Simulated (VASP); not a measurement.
# CdAg (Cmmm) in VASP: a series of runs

CdAg is run at these levels: PBEsol; tasks: single point.

Program: VASP 6.6.1. These are calculated values, not measurements. Logs are shortened: lines on timing, memory, paths and dates and some standing lists are left out, and cuts for length are marked.

## Step 1: The cell of the first run

Symmetry: Cmmm, No. 65, orthorhombic system. The conventional cell has a = 3.293 Å, b = 4.701 Å, c = 4.598 Å, α = 90.00°, β = 90.00°, γ = 90.00°. Cd (site symmetry mmm) has 8 Ag at 2.83 to 3.29 Å and 6 Cd at 2.87 to 3.29 Å within 3.7 Å. Ag (site symmetry mmm) has 8 Cd at 2.83 to 3.29 Å and 6 Ag at 2.87 to 3.29 Å within 3.7 Å.

## Step 2: Single point, PBEsol

The input, INCAR:

```
PREC = Accurate ; ENCUT = 520
EDIFF = 1E-6 ; ISMEAR = 1
SIGMA = 0.2 ; LREAL = False
LASPH = True ; NELM = 80
ALGO = Normal ; ISIF = 2
LWAVE = False ; LCHARG = False
GGA = PS ; NBANDS = 18
```

The input, KPOINTS:

```
regular mesh
0
Gamma
  10 10 6
```

The input, POSCAR:

```
CdAg
1.0
    1.6463135734     -2.3503002520      0.0000000000
    1.6463135734      2.3503002520      0.0000000000
    0.0000000000      0.0000000000      4.5975426772
Cd Ag
1 1
Direct
    0.5000000000      0.5000000000      0.5000000000
    0.0000000000      0.0000000000      0.0000000000
```

Potentials or basis: VASP PAW PBE potentials, release 64 (Cd, Ag).

On the command line:

```bash
$ cat potpaw_PBE.64/Cd/POTCAR potpaw_PBE.64/Ag/POTCAR > POTCAR
$ mpirun -np 1 vasp_std > vasp.out
```

OUTCAR:

```text
PREC = Accurate
   ENCUT = 520
   EDIFF = 1E-6
   ISMEAR = 1
   LREAL = False
   LASPH = True
   NELM = 80
   ISIF = 2
   GGA = PS

 ion  position               nearest neighbor table
   1  0.500  0.500  0.500-   2 2.83   2 2.83   2 2.83   2 2.83   2 3.29   2 3.29   2 3.29   2 3.29

   2  0.000  0.000  0.000-   1 2.83   1 2.83   1 2.83   1 2.83   1 3.29   1 3.29   1 3.29   1 3.29

  LATTYP: Found a base centered orthorhombic cell.
 ALAT       =     3.2926271468
 B/A-ratio  =     1.4276139673
 C/A-ratio  =     1.3963143934

  Lattice vectors:

 A1 = (   1.6463135734,  -2.3503002520,   0.0000000000)
 A2 = (   1.6463135734,   2.3503002520,   0.0000000000)
 A3 = (   0.0000000000,   0.0000000000,   4.5975426772)

Analysis of symmetry for initial positions (statically):
=====================================================================
 Subroutine PRICEL returns:
 Original cell was already a primitive cell.

 Routine SETGRP: Setting up the symmetry group for a
 base centered orthorhombic supercell.

 Subroutine GETGRP returns: Found  8 space group operations
 (whereof  8 operations were pure point group operations)
 out of a pool of  8 trial point group operations.

The static configuration has the point symmetry D_2h.

Analysis of symmetry for dynamics (positions and initial velocities):
=====================================================================
 Subroutine PRICEL returns:
 Original cell was already a primitive cell.

 Routine SETGRP: Setting up the symmetry group for a
 base centered orthorhombic supercell.

 Subroutine GETGRP returns: Found  8 space group operations
 (whereof  8 operations were pure point group operations)
 out of a pool of  8 trial point group operations.

The dynamic configuration has the point symmetry D_2h.

 Subroutine INISYM returns: Found  8 space group operations
 (whereof  8 operations are pure point group operations),
 and found     1 'primitive' translations

----------------------------------------------------------------------------------------

                                     Primitive cell

  volume of cell :      35.5788

  direct lattice vectors                    reciprocal lattice vectors
     1.646313573 -2.350300252  0.000000000     0.303708849 -0.212738776  0.000000000
     1.646313573  2.350300252  0.000000000     0.303708849  0.212738776  0.000000000
     0.000000000  0.000000000  4.597542677     0.000000000  0.000000000  0.217507497

[... 82 lines left out ...]
   NELM   =     80;   NELMIN=  2; NELMDL= -5     # of ELM steps
   EDIFF  = 0.1E-05   stopping-criterion for ELM
   LREAL  =      F    real-space projection
   EDIFFG = 0.1E-04   stopping-criterion for IOM
   NSW    =      0    number of steps for IOM
   IBRION =     -1    ionic relax: 0-MD 1-quasi-New 2-CG
   NFREE  =      0    steps in history (QN), initial steepest desc. (CG)
   ISIF   =      2    stress and relaxation
   ISYM   =      2    0-nonsym 1-usesym 2-fastsym
   POTIM  = 0.5000    time-step for ionic-motion
   TEBEG  =    0.0;   TEEND  =   0.0 temperature during run
   PSTRESS=    0.0 pullay stress
   NELECT =      23.0000    total number of electrons
   NUPDOWN=      -1.0000    fix difference up-down
   EMIN   =  10.00;   EMAX   =-10.00  energy-range for DOS
   EFERMI =   0.00;   METHOD = LEGACY
   ISMEAR =     1;   SIGMA  =   0.20  broadening in eV -4-tet -1-fermi 0-gaus
   EFERMI_NEDOS =   21; number of points for ismear=-14 and -15
   IALGO  =     38    algorithm
   IMIX   =      4    mixing-type and parameters
     AMIX     =   0.40;   BMIX     =  1.00
     AMIX_MAG =   1.60;   BMIX_MAG =  1.00
  volume/ion in A,a.u.               =      17.79       120.05
  Fermi-wavevector in a.u.,A,eV,Ry     =   1.415534  2.674971 27.262479  2.003736
  Thomas-Fermi vector in A             =   2.536962
   LORBIT       =      0    0 simple, 1 ext, 2 COOP (PROOUT), +10 PAW based schemes
   GGA     = PS    functional components
   LHFCALC =     F    Hartree Fock is set to
   AEXX    =    0.0000 exact exchange contribution
   IVDW    =     0    specifies the selected vdW correction
   LEPSILON=     F    determine dielectric tensor
   LRPA    =     F    only Hartree local field effects (RPA)
 non-spin polarized calculation
 Methfessel and Paxton  Order N= 1 SIGMA  =   0.20
  energy-cutoff  :      520.00
  volume of cell :       35.58
 maximum number of plane-waves:       982
 NGX is ok and might be reduce to    24
   NGX = 11   NGY = 11   NGZ = 17

 number of electron      22.9999996 magnetization

 Free energy of the ion-electron system (eV)
  ---------------------------------------------------
  ext. energy  EPLUGINS =         0.00000000
  ---------------------------------------------------
  free energy    TOTEN  =        -4.55466455 eV

  energy without entropy =       -4.55265717  energy(sigma->0) =       -4.55399542

 E-fermi :   6.1038     XC(G=0): -12.2372

 val. band max:        6.0496828575   @ k =   0.1000   0.1000   0.0000
 cond. band min:       6.1093917152   @ k =   0.3000   0.2000   0.3333
 fundamental gap:      0.0597088577
 Fermi energy:         6.1037721365

 k-point     1 :       0.0000    0.0000    0.0000
  band No.  band energies     occupation
      1      -3.8155      2.00000
      2      -3.7074      2.00000
      3      -3.0357      2.00000
      4      -2.8038      2.00000
      5      -2.7222      2.00000
      6      -2.4315      2.00000
[... 481 lines left out ...]
      5      -2.6458      2.00000
      6       0.7629      2.00000
[... 10 lines left out ...]
     17      14.1701      0.00000
     18      17.5208      0.00000

 [... further k-points ...]

------------------------ aborting loop because EDIFF is reached ----------------------------------------

  FORCE on cell =-STRESS in cart. coord.  units (eV):
  Direction    XX          YY          ZZ          XY          YZ          ZX
  --------------------------------------------------------------------------------------
  -------------------------------------------------------------------------------------
  Total        0.6282940      0.4564292      0.7505423     -0.0000000      0.0000000      0.0000000
  in kB       28.2931850     20.5538078     33.7982421     -0.0000000      0.0000000      0.0000000
  external PRESSURE =      27.5484116 kB  Pullay stress =       0.0000000 kB

 VOLUME and BASIS-vectors are now :
 -----------------------------------------------------------------------------
  energy-cutoff  :      520.00
  volume of cell :       35.58
      direct lattice vectors                 reciprocal lattice vectors
     1.646313573 -2.350300252  0.000000000     0.303708849 -0.212738776  0.000000000
     1.646313573  2.350300252  0.000000000     0.303708849  0.212738776  0.000000000
     0.000000000  0.000000000  4.597542677     0.000000000  0.000000000  0.217507497

 POSITION                                       TOTAL-FORCE (eV/Angst)
 -----------------------------------------------------------------------------------
      1.64631      0.00000      2.29877        -0.000000      0.000000      0.000000
      0.00000      0.00000      0.00000         0.000000     -0.000000      0.000000
 -----------------------------------------------------------------------------------
    total drift:                                0.000000      0.000000     -0.000000

  FREE ENERGIE OF THE ION-ELECTRON SYSTEM (eV)
  ---------------------------------------------------
  free  energy   TOTEN  =        -4.5546645456 eV

  energy  without entropy=       -4.5526571673  energy(sigma->0) =       -4.55399542
```

It took 49 s on 1 thread of Intel Xeon Platinum 8488C (Sapphire Rapids), shared host; peak memory 0.22 GiB.

Results:

```yaml
Free_energy: -4.5547 eV
Pressure: 2.8 GPa
Band_gap_on_the_k_mesh: zero (an odd number of electrons rules out a gap without spin polarisation)
```

Levels at points of the mesh, in eV from the Fermi level:
| k point | band 10 | band 11 | band 12 | band 13 | band 14 | band 15 |
| --- | --- | --- | --- | --- | --- | --- |
| (0.00, 0.00, 0.00) | -4.13 | -4.09 | -1.50 | 1.99 | 11.74 | 12.02 |
| (0.50, 0.00, 0.00) | -3.85 | -2.54 | -1.19 | 5.54 | 6.23 | 6.29 |
| (0.50, 0.50, 0.00) | -3.29 | -1.85 | 1.45 | 4.93 | 5.02 | 5.27 |
| (0.00, 0.00, 0.50) | -4.47 | -4.31 | -4.11 | 9.94 | 10.48 | 13.79 |
| (0.50, 0.00, 0.50) | -3.65 | -2.15 | -1.15 | 1.05 | 2.42 | 11.19 |
| (0.50, 0.50, 0.50) | -3.29 | 0.99 | 1.28 | 1.86 | 3.23 | 7.46 |

Caveat: the PAW data sets were made with another functional, which shifts forces and pressure a little.

## Step 3: Single point, PBEsol

This run uses another cell than the first one, of 18.17 Å³/atom.

The input, INCAR:

```
PREC = Accurate
ENCUT = 520
EDIFF = 1E-6
ISMEAR = 1
SIGMA = 0.2
LREAL = F
LASPH = T
NELM = 60
ALGO = Normal
ISIF = 2
LWAVE = F
LCHARG = F
GGA = PS
NBANDS = 18
```

The input, KPOINTS:

```
Automatic mesh
0
Gamma
  10 10 6
```

The input, POSCAR:

```
CdAg
1.0
    1.6579077129     -2.3668522076      0.0000000000
    1.6579077129      2.3668522076      0.0000000000
    0.0000000000      0.0000000000      4.6299208051
Cd Ag
1 1
Direct
    0.5000000000      0.5000000000      0.5000000000
    0.0000000000      0.0000000000      0.0000000000
```

Potentials or basis: VASP PAW PBE potentials, release 64 (Cd, Ag).

On the command line:

```bash
$ cat potpaw_PBE.64/Cd/POTCAR potpaw_PBE.64/Ag/POTCAR > POTCAR
$ mpirun -np 1 vasp_std > vasp.out
```

Run time: 47 s. Hardware: 1 thread of Intel Xeon Platinum 8488C (Sapphire Rapids), shared host; peak memory 0.21 GiB.

Results (log left out):

| Property | Result |
| --- | --- |
| Free energy | -4.5627 eV |
| Pressure | 0.6 GPa |
| Band gap on the k mesh | zero (an odd number of electrons rules out a gap without spin polarisation) |

Stress tensor (GPa, compression positive):
```
0.67 0.00 0.00
0.00 0.02 0.00
0.00 0.00 1.11
```

Levels at points of the mesh, in eV from the Fermi level:
```csv
k point,band 9,band 10,band 11,band 12,band 13,band 14,band 15,band 16
"(0.00, 0.00, 0.00)",-4.20,-4.09,-4.04,-1.42,1.91,11.67,11.86,16.74
"(0.50, 0.00, 0.00)",-4.26,-3.80,-2.51,-1.18,5.45,6.16,6.18,6.47
"(0.50, 0.50, 0.00)",-4.40,-3.27,-1.76,1.36,4.90,4.98,5.24,9.80
"(0.00, 0.00, 0.50)",-5.13,-4.41,-4.25,-4.06,9.82,10.32,13.67,14.34
"(0.50, 0.00, 0.50)",-4.19,-3.62,-2.06,-1.07,0.96,2.34,11.09,12.07
"(0.50, 0.50, 0.50)",-4.47,-3.27,0.99,1.22,1.86,3.15,7.36,8.59
```

Caveat: the PAW data sets were made with another functional, which shifts forces and pressure a little.

## Step 4: Single point, PBEsol

This run uses another cell than the first one, of 18.55 Å³/atom.

The input, INCAR:

```
SYSTEM = CdAg
ALGO = Normal
EDIFF = 1E-6
ENCUT = 520
GGA = PS
ISIF = 2
ISMEAR = 1
LASPH = .TRUE.
LCHARG = .TRUE.
LELF = .TRUE.
LREAL = .FALSE.
LVHAR = .TRUE.
LWAVE = .FALSE.
NBANDS = 18
NELM = 60
PREC = Accurate
SIGMA = 0.2
```

The input, KPOINTS:

```
k-points
0
G
  10 10 6
  0 0 0
```

The input, POSCAR:

```
CdAg
1.0
    1.6693419205     -2.3831758421      0.0000000000
    1.6693419205      2.3831758421      0.0000000000
    0.0000000000      0.0000000000      4.6618523024
Cd Ag
1 1
Direct
    0.5000000000      0.5000000000      0.5000000000
    0.0000000000      0.0000000000      0.0000000000
```

On the command line:

```bash
$ cat potpaw_PBE.64/Cd/POTCAR potpaw_PBE.64/Ag/POTCAR > POTCAR
$ mpirun -np 1 vasp_std > vasp.out
```

It took 46 s on 1 thread of Intel Xeon Platinum 8488C (Sapphire Rapids), shared host; peak memory 0.22 GiB.

Results (log left out):

```
Free energy            : -4.5613 eV
Pressure               : -1.3 GPa
Band gap on the k mesh : zero (an odd number of electrons rules out a gap without spin polarisation)
```

Stress tensor (GPa, compression positive):
```
-1.21  0.00  0.00
 0.00 -1.76  0.00
 0.00  0.00 -0.87
```

Levels at points of the mesh, in eV from the Fermi level:
```tsv
k point	band 9	band 10	band 11	band 12	band 13	band 14	band 15	band 16
(0.00, 0.00, 0.00)	-4.15	-4.05	-4.00	-1.35	1.83	11.59	11.70	16.59
(0.50, 0.00, 0.00)	-4.21	-3.77	-2.49	-1.17	5.37	6.07	6.09	6.37
(0.50, 0.50, 0.00)	-4.35	-3.25	-1.68	1.29	4.86	4.94	5.20	9.55
(0.00, 0.00, 0.50)	-5.04	-4.35	-4.20	-4.01	9.69	10.17	13.54	14.25
(0.50, 0.00, 0.50)	-4.14	-3.60	-1.98	-1.00	0.88	2.26	10.98	11.98
(0.50, 0.50, 0.50)	-4.41	-3.25	0.99	1.17	1.87	3.08	7.26	8.50
```

Caveat: the PAW data sets were made with another functional, which shifts forces and pressure a little.

## Step 5: Single point, PBEsol

This run uses another cell than the first one, of 18.92 Å³/atom.

The input, INCAR:

```
PREC = Accurate
ENCUT = 520
EDIFF = 1E-7
ISMEAR = 1
SIGMA = 0.2
LREAL = False
LASPH = True
NELM = 80
ALGO = Normal
ISIF = 2
LWAVE = False
LCHARG = True
GGA = PS
LELF = True
LVHAR = True
NBANDS = 18
```

The input, KPOINTS:

```
regular mesh
0
Gamma
  10 10 6
```

The input, POSCAR:

```
CdAg
1.0
    1.6806216000     -2.3992788700      0.0000000000
    1.6806216000      2.3992788700      0.0000000000
    0.0000000000      0.0000000000      4.6933522600
Cd Ag
1 1
Direct
    0.5000000000      0.5000000000      0.5000000000
    0.0000000000      0.0000000000      0.0000000000
```

On the command line:

```bash
$ cat potpaw_PBE.64/Cd/POTCAR potpaw_PBE.64/Ag/POTCAR > POTCAR
$ mpirun -np 1 vasp_std > vasp.out
```

It took 47 s on 1 thread of Intel Xeon Platinum 8488C (Sapphire Rapids), shared host; peak memory 0.22 GiB.

It converged, with:

| Item | Value |
| --- | --- |
| Free energy | -4.5515 eV |
| Pressure | -2.9 GPa |
| Band gap on the k mesh | zero (an odd number of electrons rules out a gap without spin polarisation) |

Stress tensor (GPa, compression positive):
```
-2.84  0.00  0.00
 0.00 -3.31  0.00
 0.00  0.00 -2.59
```

Levels at points of the mesh, in eV from the Fermi level:
| k point | band 9 | band 10 | band 11 | band 12 | band 13 | band 14 | band 15 | band 16 |
| --- | --- | --- | --- | --- | --- | --- | --- | --- |
| (0.00, 0.00, 0.00) | -4.10 | -4.02 | -3.95 | -1.28 | 1.75 | 11.52 | 11.54 | 16.39 |
| (0.50, 0.00, 0.00) | -4.16 | -3.73 | -2.46 | -1.17 | 5.29 | 5.96 | 6.02 | 6.28 |
| (0.50, 0.50, 0.00) | -4.31 | -3.23 | -1.61 | 1.21 | 4.83 | 4.91 | 5.17 | 9.31 |
| (0.00, 0.00, 0.50) | -4.95 | -4.30 | -4.14 | -3.97 | 9.57 | 10.02 | 13.41 | 14.15 |
| (0.50, 0.00, 0.50) | -4.09 | -3.57 | -1.90 | -0.93 | 0.80 | 2.19 | 10.87 | 11.88 |
| (0.50, 0.50, 0.50) | -4.35 | -3.23 | 0.99 | 1.11 | 1.87 | 3.01 | 7.16 | 8.40 |

Caveat: the PAW data sets were made with another functional, which shifts forces and pressure a little.

## Step 6: Single point, PBEsol

This run uses another cell than the first one, of 19.30 Å³/atom.

The input, INCAR:

```
SYSTEM = CdAg
PREC = Accurate ; ENCUT = 520
EDIFF = 1E-6 ; ISMEAR = 1
SIGMA = 0.2 ; LREAL = .False.
LASPH = .True. ; NELM = 80
ALGO = Normal ; ISIF = 2
LWAVE = .False. ; LCHARG = .False.
GGA = PS ; NBANDS = 18
```

The input, KPOINTS:

```
regular mesh
0
Gamma
  10 10 6
  0 0 0
```

The input, POSCAR:

```
CdAg
1.0
    1.6917518687     -2.4151685971      0.0000000000
    1.6917518687      2.4151685971      0.0000000000
    0.0000000000      0.0000000000      4.7244349689
Cd Ag
1 1
Direct
    0.5000000000      0.5000000000      0.5000000000
    0.0000000000      0.0000000000      0.0000000000
```

Potentials or basis: VASP PAW PBE potentials, release 64 (Cd, Ag).

On the command line:

```bash
$ cat potpaw_PBE.64/Cd/POTCAR potpaw_PBE.64/Ag/POTCAR > POTCAR
$ mpirun -np 1 vasp_std > vasp.out
```

OUTCAR:

```text
SYSTEM = CdAg
   PREC = Accurate
   ENCUT = 520
   EDIFF = 1E-6
   ISMEAR = 1
   LREAL = .False.
   LASPH = .True.
   NELM = 80
   ISIF = 2
   GGA = PS

 ion  position               nearest neighbor table
   1  0.500  0.500  0.500-   2 2.91   2 2.91   2 2.91   2 2.91   2 3.38   2 3.38   2 3.38   2 3.38

   2  0.000  0.000  0.000-   1 2.91   1 2.91   1 2.91   1 2.91   1 3.38   1 3.38   1 3.38   1 3.38

  LATTYP: Found a base centered orthorhombic cell.
 ALAT       =     3.3835037374
 B/A-ratio  =     1.4276139674
 C/A-ratio  =     1.3963143935
[... 696 lines left out ...]

  FORCE on cell =-STRESS in cart. coord.  units (eV):
  Direction    XX          YY          ZZ          XY          YZ          ZX
  --------------------------------------------------------------------------------------
  -------------------------------------------------------------------------------------
  Total       -1.0271306     -1.1236320     -0.9839457     -0.0000000      0.0000000      0.0000000
  in kB      -42.6257724    -46.6305678    -40.8336044     -0.0000000      0.0000000      0.0000000
  external PRESSURE =     -43.3633149 kB  Pullay stress =       0.0000000 kB

 VOLUME and BASIS-vectors are now :
 -----------------------------------------------------------------------------
  energy-cutoff  :      520.00
  volume of cell :       38.61
      direct lattice vectors                 reciprocal lattice vectors
     1.691751869 -2.415168597  0.000000000     0.295551617 -0.207024885  0.000000000
     1.691751869  2.415168597  0.000000000     0.295551617  0.207024885  0.000000000
     0.000000000  0.000000000  4.724434969     0.000000000  0.000000000  0.211665523

 POSITION                                       TOTAL-FORCE (eV/Angst)
 -----------------------------------------------------------------------------------
      1.69175      0.00000      2.36222         0.000000      0.000000      0.000000
      0.00000      0.00000      0.00000         0.000000      0.000000      0.000000
 -----------------------------------------------------------------------------------
    total drift:                                0.000000      0.000000     -0.000000

  FREE ENERGIE OF THE ION-ELECTRON SYSTEM (eV)
  ---------------------------------------------------
  free  energy   TOTEN  =        -4.5345397738 eV

  energy  without entropy=       -4.5326049071  energy(sigma->0) =       -4.53389482
```

Run time: 50 s. Hardware: 1 thread of Intel Xeon Platinum 8488C (Sapphire Rapids), shared host; peak memory 0.22 GiB.

What came out:

- Free energy: -4.5345 eV
- Pressure: -4.3 GPa
- Band gap on the k mesh: zero (an odd number of electrons rules out a gap without spin polarisation)

Levels at points of the mesh, in eV from the Fermi level:
| k point | band 8 | band 9 | band 10 | band 11 | band 12 | band 13 | band 14 | band 15 | band 16 | band 17 |
| --- | --- | --- | --- | --- | --- | --- | --- | --- | --- | --- |
| (0.00, 0.00, 0.00) | -5.23 | -4.06 | -3.98 | -3.91 | -1.21 | 1.68 | 11.39 | 11.44 | 16.18 | 16.50 |
| (0.50, 0.00, 0.00) | -5.05 | -4.11 | -3.70 | -2.43 | -1.16 | 5.21 | 5.86 | 5.95 | 6.19 | 11.31 |
| (0.50, 0.50, 0.00) | -4.31 | -4.27 | -3.22 | -1.54 | 1.14 | 4.80 | 4.87 | 5.14 | 9.08 | 10.42 |
| (0.00, 0.00, 0.50) | -5.26 | -4.87 | -4.24 | -4.10 | -3.93 | 9.45 | 9.87 | 13.29 | 13.92 | 14.06 |
| (0.50, 0.00, 0.50) | -4.09 | -4.05 | -3.55 | -1.83 | -0.87 | 0.73 | 2.12 | 10.77 | 11.76 | 11.99 |
| (0.50, 0.50, 0.50) | -4.74 | -4.29 | -3.22 | 0.99 | 1.06 | 1.88 | 2.95 | 7.07 | 8.31 | 9.78 |

Caveat: the cell stands under tension; the PAW data sets were made with another functional, which shifts forces and pressure a little.

## Step 7: The runs side by side

| cell | gap on the mesh (eV) | pressure (GPa) |
| --- | --- | --- |
| a = 2.870, b = 2.870, c = 4.598 Å, angles 90.0, 90.0, 110.0°, 2 atoms | none | 2.8 |
| a = 2.890, b = 2.890, c = 4.630 Å, angles 90.0, 90.0, 110.0°, 2 atoms | none | 0.6 |
| a = 2.910, b = 2.910, c = 4.662 Å, angles 90.0, 90.0, 110.0°, 2 atoms | none | -1.3 |
| a = 2.929, b = 2.929, c = 4.693 Å, angles 90.0, 90.0, 110.0°, 2 atoms | none | -2.9 |
| a = 2.949, b = 2.949, c = 4.724 Å, angles 90.0, 90.0, 110.0°, 2 atoms | none | -4.3 |

Alike in all rows: task single point; level PBEsol; potentials or basis VASP PAW PBE potentials, release 64 (Cd, Ag); no spin polarisation; k mesh 10 × 10 × 6; cutoff (eV) 520; smearing methfessel-paxton 0.2 eV.

Caveats: the PAW data sets were made with another functional, which shifts forces and pressure a little; the cell stands under tension (at least some runs).

Absolute energies hang on the potentials; compare differences alone.

The gap in the log of VASP goes by the Fermi energy; the results here count the filled bands.